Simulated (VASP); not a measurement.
# A slab model of the (1 1 0) face of BiTe, part 2 of 2

Aim: model the (1 1 0) face of BiTe by a slab and find how far its highest filled level lies below the vacuum. The start is a cell from a database of measured crystal structures.

VASP 6.6.1; PBE; plane waves and PAW (Bi, Te).

So far. Step 3 (Surface relaxation): The run ended after 12 ionic steps, 0.142 eV below its first step, once the forces on the free atoms met EDIFFG = -0.03. Step 4 (Potential and states of the slab): The vacuum level lies 4.14 eV above the Fermi level at the upper face; the two faces differ by 0.15 eV, the step that the slab's dipole of -0.025 e·Å makes.

### Step 5. The slab in a field, field -0.1 (continued)

Force by atom:

| atom | x (eV/Å) | y (eV/Å) | z (eV/Å) | size |
| --- | --- | --- | --- | --- |
| Bi1 | 0.000 | 0.000 | 0.306 | 0.306 |
| Bi2 | 0.000 | 0.000 | -0.616 | 0.616 |
| Bi3 | 0.000 | 0.000 | -0.023 | 0.023 |
| Bi4 | 0.000 | 0.000 | -0.008 | 0.008 |
| Bi5 | 0.000 | 0.000 | -0.002 | 0.002 |
| Te6 | 0.000 | 0.000 | 0.596 | 0.596 |
| Te7 | 0.000 | 0.000 | -0.262 | 0.262 |
| Te8 | 0.000 | 0.000 | -0.007 | 0.007 |
| Te9 | 0.000 | 0.000 | 0.000 | 0.000 |
| Te10 | 0.000 | 0.000 | 0.016 | 0.016 |

Energy at zero smearing: -34.79038 eV.

### Step 6. The slab in a field, field 0.1

The input, INCAR:

```
SYSTEM = BiTe
PREC = Normal
ENCUT = 300
EDIFF = 1E-06
NELM = 120
ISMEAR = 0
SIGMA = 0.05
LREAL = .FALSE.
ALGO = Fast
GGA = PE
NBANDS = 37
LORBIT = 11
LWAVE = .FALSE.
LCHARG = .FALSE.
KPAR = 2
IDIPOL = 3
LDIPOL = .TRUE.
DIPOL = 0.5 0.5 0.502
EFIELD = 0.1
LVHAR = .TRUE.
```

The input, POSCAR:

```
BiTe
1.0
    4.5749808743      0.0000000000      0.0000000000
    0.0000000000      6.4700000000      0.0000000000
    0.0000000000      0.0000000000     24.1499617486
Bi Te
5 5
Direct
    0.5000000000      0.5000000000      0.3105595000
    0.0000000000      0.0000000000      0.4052797500
    0.5000000000      0.5000000000      0.5028766435
    0.0000000000      0.0000000000      0.6020138307
    0.5000000000      0.5000000000      0.6926889584
    0.5000000000      0.0000000000      0.3105595000
    0.0000000000      0.5000000000      0.4052797500
    0.5000000000      0.0000000000      0.5003253020
    0.0000000000      0.5000000000      0.6030748546
    0.5000000000      0.0000000000      0.6860073857
```

The input, KPOINTS:

```
Automatic mesh
0
Gamma
6 4 1
0 0 0
```

PAW data sets: Bi and Te (PBE family, release 64).

Run with:

```bash
$ mpirun -np 2 vasp_std
```

It took 2.1 min on 2 MPI ranks of Intel Xeon Platinum 8488C (Sapphire Rapids), shared host; peak memory 0.6 GiB.

This step gave:

```
electronic cycles   : 28
free energy (TOTEN) : -34.79 eV
Fermi energy        : 0.6236 eV
dipole moment       : 0, 0, 0.1751 e·Å
```

The planar average of the electrostatic potential oscillates, so the rows of the table below give means over windows of 2.35 Å about each position, cut where the curve ends. Its maxima inside the range that stand out by 2 % of the span (Å: eV): 0.4: 4.85, 8.6: -0.0274, 11.0: 0.131, 13.3: 0.616, 15.5: -1.63, 19.5: 3.98. Its minima: 7.5: -11.2, 9.8: -11.6, 12.1: -11.3, 14.5: -11.7, 16.7: -11.4, 23.7: 3.60.

Zero at the Fermi level. The planar average of the electrostatic potential by height; means over each step:

| height (Å) | planar average of the electrostatic potential (eV) |
| --- | --- |
| 1.18 | 4.73 |
| 3.53 | 4.54 |
| 5.88 | 2.10 |
| 8.23 | -5.89 |
| 10.58 | -5.93 |
| 12.93 | -5.26 |
| 15.28 | -7.31 |
| 17.63 | -2.09 |
| 19.98 | 3.93 |
| 22.33 | 3.73 |

Force by atom:

| atom | x (eV/Å) | y (eV/Å) | z (eV/Å) | size |
| --- | --- | --- | --- | --- |
| Bi1 | 0.000 | 0.000 | 0.315 | 0.315 |
| Bi2 | 0.000 | 0.000 | -0.632 | 0.632 |
| Bi3 | 0.000 | 0.000 | 0.008 | 0.008 |
| Bi4 | 0.000 | 0.000 | -0.019 | 0.019 |
| Bi5 | 0.000 | 0.000 | 0.010 | 0.010 |
| Te6 | 0.000 | 0.000 | 0.607 | 0.607 |
| Te7 | 0.000 | 0.000 | -0.285 | 0.285 |
| Te8 | 0.000 | 0.000 | -0.003 | 0.003 |
| Te9 | 0.000 | 0.000 | -0.024 | 0.024 |
| Te10 | 0.000 | 0.000 | 0.024 | 0.024 |

Energy at zero smearing: -34.78538 eV.

### Step 7. The slab in a field, field 0.2

INCAR, as its differences from that of step 6:

```diff
@@ -18,3 +18,3 @@
 DIPOL = 0.5 0.5 0.502
-EFIELD = 0.1
+EFIELD = 0.2
 LVHAR = .TRUE.
```

POSCAR is that of step 6.

KPOINTS is that of step 6.

Run with:

```bash
$ mpirun -np 2 vasp_std
```

Wall time 2 min (2 MPI ranks); peak memory 0.59 GiB.

Energy at zero smearing: -34.81289 eV.

### Step 8. Side by side

Times are for 2 MPI ranks of Intel Xeon Platinum 8488C (Sapphire Rapids), shared host. Results by setting:

| no. | field | electronic cycles | time | memory (GiB) |
| --- | --- | --- | --- | --- |
| 1 | -0.1 | 27 | 1.8 min | 0.59 |
| 2 | 0.1 | 28 | 2.1 min | 0.6 |
| 3 | 0.2 | 27 | 2 min | 0.59 |

The planar average of the electrostatic potential (-0.1) oscillates, so the rows of the table below give means over windows of 2.35 Å about each position, cut where the curve ends. Its maxima inside the range that stand out by 2 % of the span (Å: eV): 4.8: 4.13, 8.6: -0.0248, 11.0: 0.133, 13.3: 0.613, 15.5: -1.63. Its minima: 0.4: 3.74, 7.5: -11.2, 9.8: -11.6, 12.1: -11.3, 14.5: -11.7, 16.7: -11.4.

The runs together. Table of planar average of the electrostatic potential by height; means over each step:

| height (Å) | -0.1 (eV) | 0.1 (eV) | 0.2 (eV) |
| --- | --- | --- | --- |
| 1.18 | 3.85 | 4.73 | 5.17 |
| 3.53 | 4.04 | 4.54 | 4.79 |
| 5.88 | 2.00 | 2.10 | 2.15 |
| 8.23 | -5.89 | -5.89 | -5.89 |
| 10.58 | -5.93 | -5.93 | -5.93 |
| 12.93 | -5.26 | -5.26 | -5.25 |
| 15.28 | -7.31 | -7.31 | -7.31 |
| 17.63 | -2.06 | -2.09 | -2.11 |
| 19.98 | 4.29 | 3.93 | 3.76 |
| 22.33 | 4.55 | 3.73 | 3.33 |

### Step 9. Putting the energies together

This step: slab, PBE; plane waves and PAW (VASP 6.6.1).

This step runs nothing: it gathers the runs above.

This step gave:

```
surface energy, as cut                           : 0.3222 J/m²
relaxation gain                                  : 0.07699 J/m²
surface energy, relaxed                          : 0.2452 J/m²
polarisability per area of the slab or monolayer : 0.9740 Å
```

VASP counts both for electrons: a positive EFIELD is a field along -c, and a positive dipole, in electrons times A, points along -c. Field, by row:

| EFIELD (eV/Å) | dipole along z (e Å) | energy change (eV) |
| --- | --- | --- |
| -0.1 | -0.2252 | -0.01251 |
| 0 | -0.02515 | 0 |
| 0.1 | 0.1751 | -0.0075 |
| 0.2 | 0.3754 | -0.03502 |

The surface energy as cut is the slab's energy at the first step, less 10 times the bulk energy an atom (-3.5826 eV), over twice the area of 29.60 Å².

The polarisability is the slope of the dipole against the field, as a volume for each unit of area.

### Step 10. What came out

| Property | Result |
| --- | --- |
| surface energy, relaxed | 0.245 J/m² |
| surface energy, as cut | 0.322 J/m² |
| work function of the slab | 4.14 eV |
| polarisability per area of the slab or monolayer | 0.974 Å |

**Reading.** The work function is 4.14 eV at the upper face and 4.29 eV at the lower, which was held as cut. The surface costs 0.25 J/m²; for a metal this figure can move by about 0.1 J/m² with the k mesh. Relaxing the upper layers lowers the surface energy from 0.32 to 0.25 J/m². The value as cut is the mean over both faces, and the gain of the relaxation is booked to the faces that were free. The atom that ends on top (Bi) moved outwards by 0.08 Å. Spin-orbit coupling is left out, which matters for the heavy elements here. The cell in the plane was kept as given and was not relaxed here.

[Lines on the potential files, build, host, timing and source positions are cut from VASP's logs without a mark.]

[Logs are printed without paths, hosts, clocks, repeated set-up lines and the standing remarks that a program may print on its own settings, such as how far it seeks lower states.]

[Hosts, paths, dates, database ids (printed as entryN), source tags and the programs' standing remarks are cut or masked in the printed files.]

[In band tables of VASP the shares of atoms and orbitals are scaled to a sum of 1 inside the atoms' spheres.]

[Runs that stopped without an error message from VASP are left out.]
